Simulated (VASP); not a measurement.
A run of VASP 6.6.1 is set up as follows.

INCAR

```
  ALGO = Normal
  EDIFF = 1E-8
  ENCUT = 520
  GGA = PS
  ISIF = 2
  ISMEAR = -1
  LASPH = True
  LCHARG = False
  LEFG = True
  LREAL = False
  LWAVE = False
  NBANDS = 34
  NELM = 80
  PREC = Accurate
  SIGMA = 0.05
```

File KPOINTS:

```
k-points
0
Gamma
  7 7 7
```

File POSCAR:

```
LaPb3
1.0
    5.0022205068      0.0000000000      0.0000000000
    0.0000000000      5.0022205068      0.0000000000
    0.0000000000      0.0000000000      5.0022205068
La Pb
1 3
Direct
    0.0000000000      0.0000000000      0.0000000000
    0.0000000000      0.5000000000      0.5000000000
    0.5000000000      0.0000000000      0.5000000000
    0.5000000000      0.5000000000      0.0000000000
```

Potentials or basis: VASP PAW PBE potentials, release 64 (La, Pb_d).

Command:

```sh
$ cat potpaw_PBE.64/La/POTCAR potpaw_PBE.64/Pb_d/POTCAR > POTCAR
$ mpirun -np 1 vasp_std > vasp.out
```

**Question.** Predict the pressure.

**Answer.** -3.5 GPa.

**Question.** What does it give for the band gap on the k mesh?

**Answer.** Zero (an odd number of electrons rules out a gap without spin polarisation).

Electric field gradients, principal values (V/Å²):
| atom | least | middle | greatest (by size) |
| --- | --- | --- | --- |
| 1 La | 0.000 | 0.000 | 0.000 |
| 2 Pb | -167.871 | -167.871 | 335.742 |
| 3 Pb | -167.871 | -167.871 | 335.742 |
| 4 Pb | -167.871 | -167.871 | 335.742 |

Caveat: the cell stands under tension; without QUAD_EFG the Cq values of the log hold for a quadrupole moment of 1 mb, not for the nuclei; the PAW data sets were made with another functional, which shifts forces and pressure a little; spin-orbit coupling is left out, which moves the levels of the heavy elements.

Time and hardware: the VASP run behind this (4 atoms in its input) needed 2.6 min of wall time on one MPI rank of Intel Xeon Platinum 8488C (Sapphire Rapids). The host was shared with other jobs.
